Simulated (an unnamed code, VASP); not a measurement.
## Cross-check of CdF2 (Fm-3m) between VASP and the unnamed code

Aim: how closely do two programs agree when they are given the same cell, functional and k mesh? The cell is taken from a series of runs on this material, whose earlier steps may have relaxed, scaled, displaced or heated it; both programs get it as it stands.

Calculated with the unnamed code; plane waves, with VASP 6.6.1 beside it; LDA.

### 1. The structure

The structure is cubic, space group Fm-3m (No. 225). The conventional cell has a = 5.401 Å, b = 5.401 Å, c = 5.401 Å, α = 90.00°, β = 90.00°, γ = 90.00°. Nearest to Cd lie 8 F at 2.34 Å. Nearest to F lie 4 Cd at 2.34 Å. Farther neighbours and most contacts between anions are not listed.

Coordinates:

```cif
data_structure
_symmetry_space_group_name_H-M 'Fm-3m'
_symmetry_Int_Tables_number 225
_cell_length_a 5.4010
_cell_length_b 5.4010
_cell_length_c 5.4010
_cell_angle_alpha 90.000
_cell_angle_beta 90.000
_cell_angle_gamma 90.000
_cell_volume 157.55
loop_
_atom_site_label
_atom_site_type_symbol
_atom_site_symmetry_multiplicity
_atom_site_Wyckoff_symbol
_atom_site_fract_x
_atom_site_fract_y
_atom_site_fract_z
_atom_site_occupancy
Cd1 Cd 4 a 0.00000 0.00000 0.00000 1
F1 F 8 c 0.25000 0.75000 0.75000 1
```

### 2. VASP: relaxation of cell and atoms, LDA

The relaxed volume is the usual yardstick between codes: in a stiff, nearly cubic crystal its relative difference is about their pressure difference at one cell divided by the bulk modulus.

Lines of VASP's logs that name or quote its potential files are left out.

Input file INCAR:

```
PREC = Accurate
ENCUT = 600
EDIFF = 1E-6
ISMEAR = -1
SIGMA = 0.01
LREAL = False
LASPH = True
NELM = 100
ALGO = Normal
ISIF = 3
LWAVE = False
LCHARG = False
IBRION = 2
NSW = 80
EDIFFG = -0.01
```

Input file POSCAR:

```
CdF2
1.0
    0.0000000000      2.7005189000      2.7005189000
    2.7005189000      0.0000000000      2.7005189000
    2.7005189000      2.7005189000      0.0000000000
Cd F
1 2
Direct
    0.0000000000      0.0000000000      0.0000000000
    0.2500000000      0.2500000000      0.2500000000
    0.7500000000      0.7500000000      0.7500000000
```

Input file KPOINTS:

```
Automatic mesh
0
Gamma
  9 9 9
```

The projector-augmented-wave data sets are Cd and F (LDA family, release 64).

Launch:

```sh
mpirun -np 1 vasp_std > vasp.out
```

Numbers of over 12 decimals in the logs are rounded to 6 here.

The program printed:

```text
[banner, memory and clock lines left out]
POSCAR found type information on POSCAR CdF
 POSCAR found :  2 types and       3 ions
 LDA part: xc-table for (Slater(with rela. corr.)+CA(PZ))
 , standard interpolation
 POSCAR, INCAR and KPOINTS ok, starting setup
 FFT: planning ... GRIDC
 FFT: planning ... GRID_SOFT
 FFT: planning ... GRID
 WAVECAR not read
 entering main loop
N       E                     dE             d eps       ncg     rms          rms(c)
DAV:   1     0.221196763996E+03    0.22120E+03   -0.17013E+04  1238   0.174E+03
DAV:   2    -0.452517308461E+01   -0.22572E+03   -0.21904E+03  1359   0.406E+02
DAV:   3    -0.142298282044E+02   -0.97047E+01   -0.96841E+01  1280   0.951E+01
DAV:   4    -0.142841140196E+02   -0.54286E-01   -0.54272E-01  1396   0.702E+00
DAV:   5    -0.142843135469E+02   -0.19953E-03   -0.19952E-03  1265   0.379E-01    0.979E+00
DAV:   6    -0.127411889838E+02    0.15431E+01   -0.46993E+00  1574   0.426E+01    0.736E+00
DAV:   7    -0.127469856639E+02   -0.57967E-02   -0.70404E-01  1197   0.917E+00    0.424E+00
DAV:   8    -0.127198694935E+02    0.27116E-01   -0.16679E-01  1256   0.404E+00    0.730E-01
DAV:   9    -0.127103898853E+02    0.94796E-02   -0.36685E-02  1570   0.243E+00    0.101E-01
DAV:  10    -0.127106388912E+02   -0.24901E-03   -0.29998E-03  1196   0.646E-01    0.678E-02
DAV:  11    -0.127106697501E+02   -0.30859E-04   -0.18548E-04  1416   0.249E-01    0.515E-02
DAV:  12    -0.127106529411E+02    0.16809E-04   -0.89010E-05  1347   0.111E-01    0.581E-03
DAV:  13    -0.127106535806E+02   -0.63951E-06   -0.54238E-06  1233   0.276E-02
   1 F= -.12710654E+02 E0= -.12710654E+02  d E =-.127107E+02
       N       E                     dE             d eps       ncg     rms          rms(c)
DAV:   1    -0.140652833739E+02   -0.13546E+01   -0.27774E+01  1212   0.650E+01    0.874E+00
DAV:   2    -0.128355166249E+02    0.12298E+01   -0.46262E+00  1216   0.213E+01    0.186E+00
DAV:   3    -0.127556279220E+02    0.79889E-01   -0.19978E-01  1198   0.107E+01    0.169E+00
DAV:   4    -0.127449695228E+02    0.10658E-01   -0.39165E-02  1288   0.257E+00    0.118E+00
DAV:   5    -0.127424896187E+02    0.24799E-02   -0.10648E-02  1215   0.160E+00    0.241E-01
DAV:   6    -0.127418759117E+02    0.61371E-03   -0.26780E-03  1502   0.117E+00    0.350E-02
DAV:   7    -0.127419065208E+02   -0.30609E-04   -0.24349E-04  1201   0.157E-01    0.270E-02
DAV:   8    -0.127419037917E+02    0.27291E-05   -0.19221E-05  1300   0.821E-02    0.516E-03
DAV:   9    -0.127419035422E+02    0.24941E-06   -0.11981E-06   620   0.178E-02
   2 F= -.12741904E+02 E0= -.12741904E+02  d E =-.312500E-01
       N       E                     dE             d eps       ncg     rms          rms(c)
DAV:   1    -0.128322740874E+02   -0.90370E-01   -0.18290E+00  1210   0.172E+01    0.225E+00
DAV:   2    -0.127532378035E+02    0.79036E-01   -0.29628E-01  1205   0.544E+00    0.531E-01
DAV:   3    -0.127476223150E+02    0.56155E-02   -0.13742E-02  1190   0.249E+00    0.571E-01
DAV:   4    -0.127468479557E+02    0.77436E-03   -0.20952E-03  1256   0.592E-01    0.382E-01
DAV:   5    -0.127466301367E+02    0.21782E-03   -0.46458E-04  1221   0.284E-01    0.356E-02
DAV:   6    -0.127466037403E+02    0.26396E-04   -0.97894E-05  1480   0.223E-01    0.869E-03
DAV:   7    -0.127466051114E+02   -0.13711E-05   -0.12369E-05  1224   0.392E-02    0.469E-03
DAV:   8    -0.127466051226E+02   -0.11181E-07   -0.97658E-07   599   0.162E-02
   3 F= -.12746605E+02 E0= -.12746605E+02  d E =-.359515E-01
[... lines that VASP prints between these steps are left out, but for these:]
 reached required accuracy - stopping structural energy minimisation
```

OUTCAR, selected parts (step 2):

```text
 ion  position               nearest neighbor table
   1  0.000  0.000  0.000-   3 2.34   3 2.34   3 2.34   2 2.34   3 2.34   2 2.34   2 2.34   2 2.34

   2  0.250  0.250  0.250-   1 2.34   1 2.34   1 2.34   1 2.34
   3  0.750  0.750  0.750-   1 2.34   1 2.34   1 2.34   1 2.34

----------------------------------------------------------------------------------------

  volume of cell :      39.3887

  direct lattice vectors                    reciprocal lattice vectors
     0.000000000  2.700518900  2.700518900    -0.185149602  0.185149602  0.185149602
     2.700518900  0.000000000  2.700518900     0.185149602 -0.185149602  0.185149602
     2.700518900  2.700518900  0.000000000     0.185149602  0.185149602 -0.185149602

 Following reciprocal coordinates:
            Coordinates               Weight
  0.000000  0.000000  0.000000      1.000000
  0.111111  0.000000  0.000000      8.000000
  0.222222  0.000000  0.000000      8.000000
  0.333333  0.000000  0.000000      8.000000
  0.444444  0.000000  0.000000      8.000000
  0.111111  0.111111  0.000000      6.000000
  0.222222  0.111111  0.000000     24.000000
  0.333333  0.111111  0.000000     24.000000
  0.444444  0.111111  0.000000     24.000000
 -0.444444  0.111111  0.000000     24.000000
 -0.333333  0.111111  0.000000     24.000000
 -0.222222  0.111111  0.000000     24.000000
 -0.111111  0.111111  0.000000     12.000000
  0.222222  0.222222  0.000000      6.000000
  0.333333  0.222222  0.000000     24.000000
  0.444444  0.222222  0.000000     24.000000
 -0.444444  0.222222  0.000000     24.000000
 -0.333333  0.222222  0.000000     24.000000
 -0.222222  0.222222  0.000000     12.000000
  0.333333  0.333333  0.000000      6.000000
  0.444444  0.333333  0.000000     24.000000
 -0.444444  0.333333  0.000000     24.000000
 -0.333333  0.333333  0.000000     12.000000
  0.444444  0.444444  0.000000      6.000000
 [... further k-points ...]
[...]
6      -5.7351      2.00000
      7      -5.6455      2.00000
      8      -3.3327      2.00000
      9      -2.7434      2.00000
     10      -2.5967      2.00000
     11      -1.9908      2.00000
     12      -1.7783      2.00000
     13      -1.7364      2.00000
     14       2.8018      0.00000
     15       9.9856      0.00000
     16      11.5739      0.00000
     17      11.7264      0.00000

 k-point    14 :       0.2222    0.2222    0.0000
  band No.  band energies     occupation
      1     -21.8019      2.00000
      2     -20.9009      2.00000
      3      -6.8192      2.00000
      4      -6.8192      2.00000
      5      -6.4106      2.00000
      6      -6.0340      2.00000
      7      -5.5833      2.00000
      8      -3.7570      2.00000
      9      -3.1342      2.00000
     10      -3.1342      2.00000
     11      -1.7920      2.00000
     12      -1.6775      2.00000
     13      -1.6775      2.00000
     14       3.5771      0.00000
     15       9.3334      0.00000
     16      12.0134      0.00000
     17      12.0134      0.00000

 k-point    15 :       0.3333    0.2222    0.0000
  band No.  band energies     occupation
      1     -21.6804      2.00000
      2     -21.0015      2.00000
      3      -6.6641      2.00000
      4      -6.6543      2.00000
      5      -6.1975      2.00000
      6      -6.0283      2.00000
      7      -5.5585      2.00000
      8      -4.1942      2.00000
      9      -3.4886      2.00000
     10      -3.4358      2.00000
     11      -1.8747      2.00000
     12      -1.7535      2.00000
     13      -1.6148      2.00000
     14       4.5218      0.00000
     15       8.8606      0.00000
     16      12.2124      0.00000
     17      12.4126      0.00000

 k-point    16 :       0.4444    0.2222    0.0000
  band No.  band energies     occupation
      1     -21.5267      2.00000
      2     -21.1344      2.00000
      3      -6.6230      2.00000
      4      -6.5162      2.00000
      5      -6.0956      2.00000
      6      -5.6333      2.00000
      7      -5.5496      2.00000
      8      -4.6271      2.00000
      9      -3.7471      2.00000
     10      -3.6511      2.00000
     11      -2.2729      2.00000
     12      -1.7768      2.00000
     13      -1.5828      2.00000
     14       5.6380      0.00000
     15       8.4893      0.00000
     16      11.9007      0.00000
     17      12.8625      0.00000

 [... further k-points ...]

------------------------ aborting loop because EDIFF is reached ----------------------------------------

  FORCE on cell =-STRESS in cart. coord.  units (eV):
  Direction    XX          YY          ZZ          XY          YZ          ZX
  --------------------------------------------------------------------------------------
  augment    67.22490    67.22490    67.22490    -0.00004    -0.00004    -0.00004
  -------------------------------------------------------------------------------------
  Total        0.0033957      0.0033957      0.0033957      0.0000000     -0.0000000      0.0000000
  in kB        0.1452602      0.1452602      0.1452602      0.0000000     -0.0000000      0.0000000
  external PRESSURE =       0.1452602 kB  Pullay stress =       0.0000000 kB

 VOLUME and BASIS-vectors are now :
 -----------------------------------------------------------------------------
  energy-cutoff  :      600.00
  volume of cell :       37.45
      direct lattice vectors                 reciprocal lattice vectors
    -0.000000000  2.655544839  2.655544839    -0.188285279  0.188285279  0.188285279
     2.655544839 -0.000000000  2.655544839     0.188285279 -0.188285279  0.188285279
     2.655544839  2.655544839 -0.000000000     0.188285279  0.188285279 -0.188285279

 POSITION                                       TOTAL-FORCE (eV/Angst)
 -----------------------------------------------------------------------------------
      0.00000      0.00000      0.00000         0.000000     -0.000000      0.000000
      1.32777      1.32777      1.32777         0.000000     -0.000000     -0.000000
      3.98332      3.98332      3.98332        -0.000000      0.000000      0.000000
 -----------------------------------------------------------------------------------
    total drift:                                0.000000     -0.000000      0.000000

  FREE ENERGIE OF THE ION-ELECTRON SYSTEM (eV)
  ---------------------------------------------------
  free  energy   TOTEN  =       -12.7466051226 eV

  energy  without entropy=      -12.7466051226  energy(sigma->0) =      -12.74660512

 reached required accuracy - stopping structural energy minimisation

[... 8 further parts left out ...]
```

CONTCAR:

```
CdF2
   1.00000000000000
    -0.0000000000000000    2.6555448388670588    2.6555448388670588
     2.6555448388670588   -0.0000000000000000    2.6555448388670588
     2.6555448388670588    2.6555448388670588   -0.0000000000000000
  Cd              F
     1     2
Direct
     0.0000000000000000    0.0000000000000000    0.0000000000000000
     0.2500000000000000    0.2500000000000000    0.2500000000000000
     0.7500000000000000    0.7500000000000000    0.7500000000000000
```

(Continued in part 2 of 2.)

[Lines on the potential files, build, host, timing and source positions are cut from VASP's logs without a mark.]

[Logs are printed without paths, hosts, clocks, repeated set-up lines and the standing remarks that a program may print on its own settings, such as how far it seeks lower states.]

[Hosts, paths, dates, database ids (printed as entryN), source tags and the programs' standing remarks are cut or masked in the printed files.]

[VASP runs that did not converge can be left out without a line of their own.]
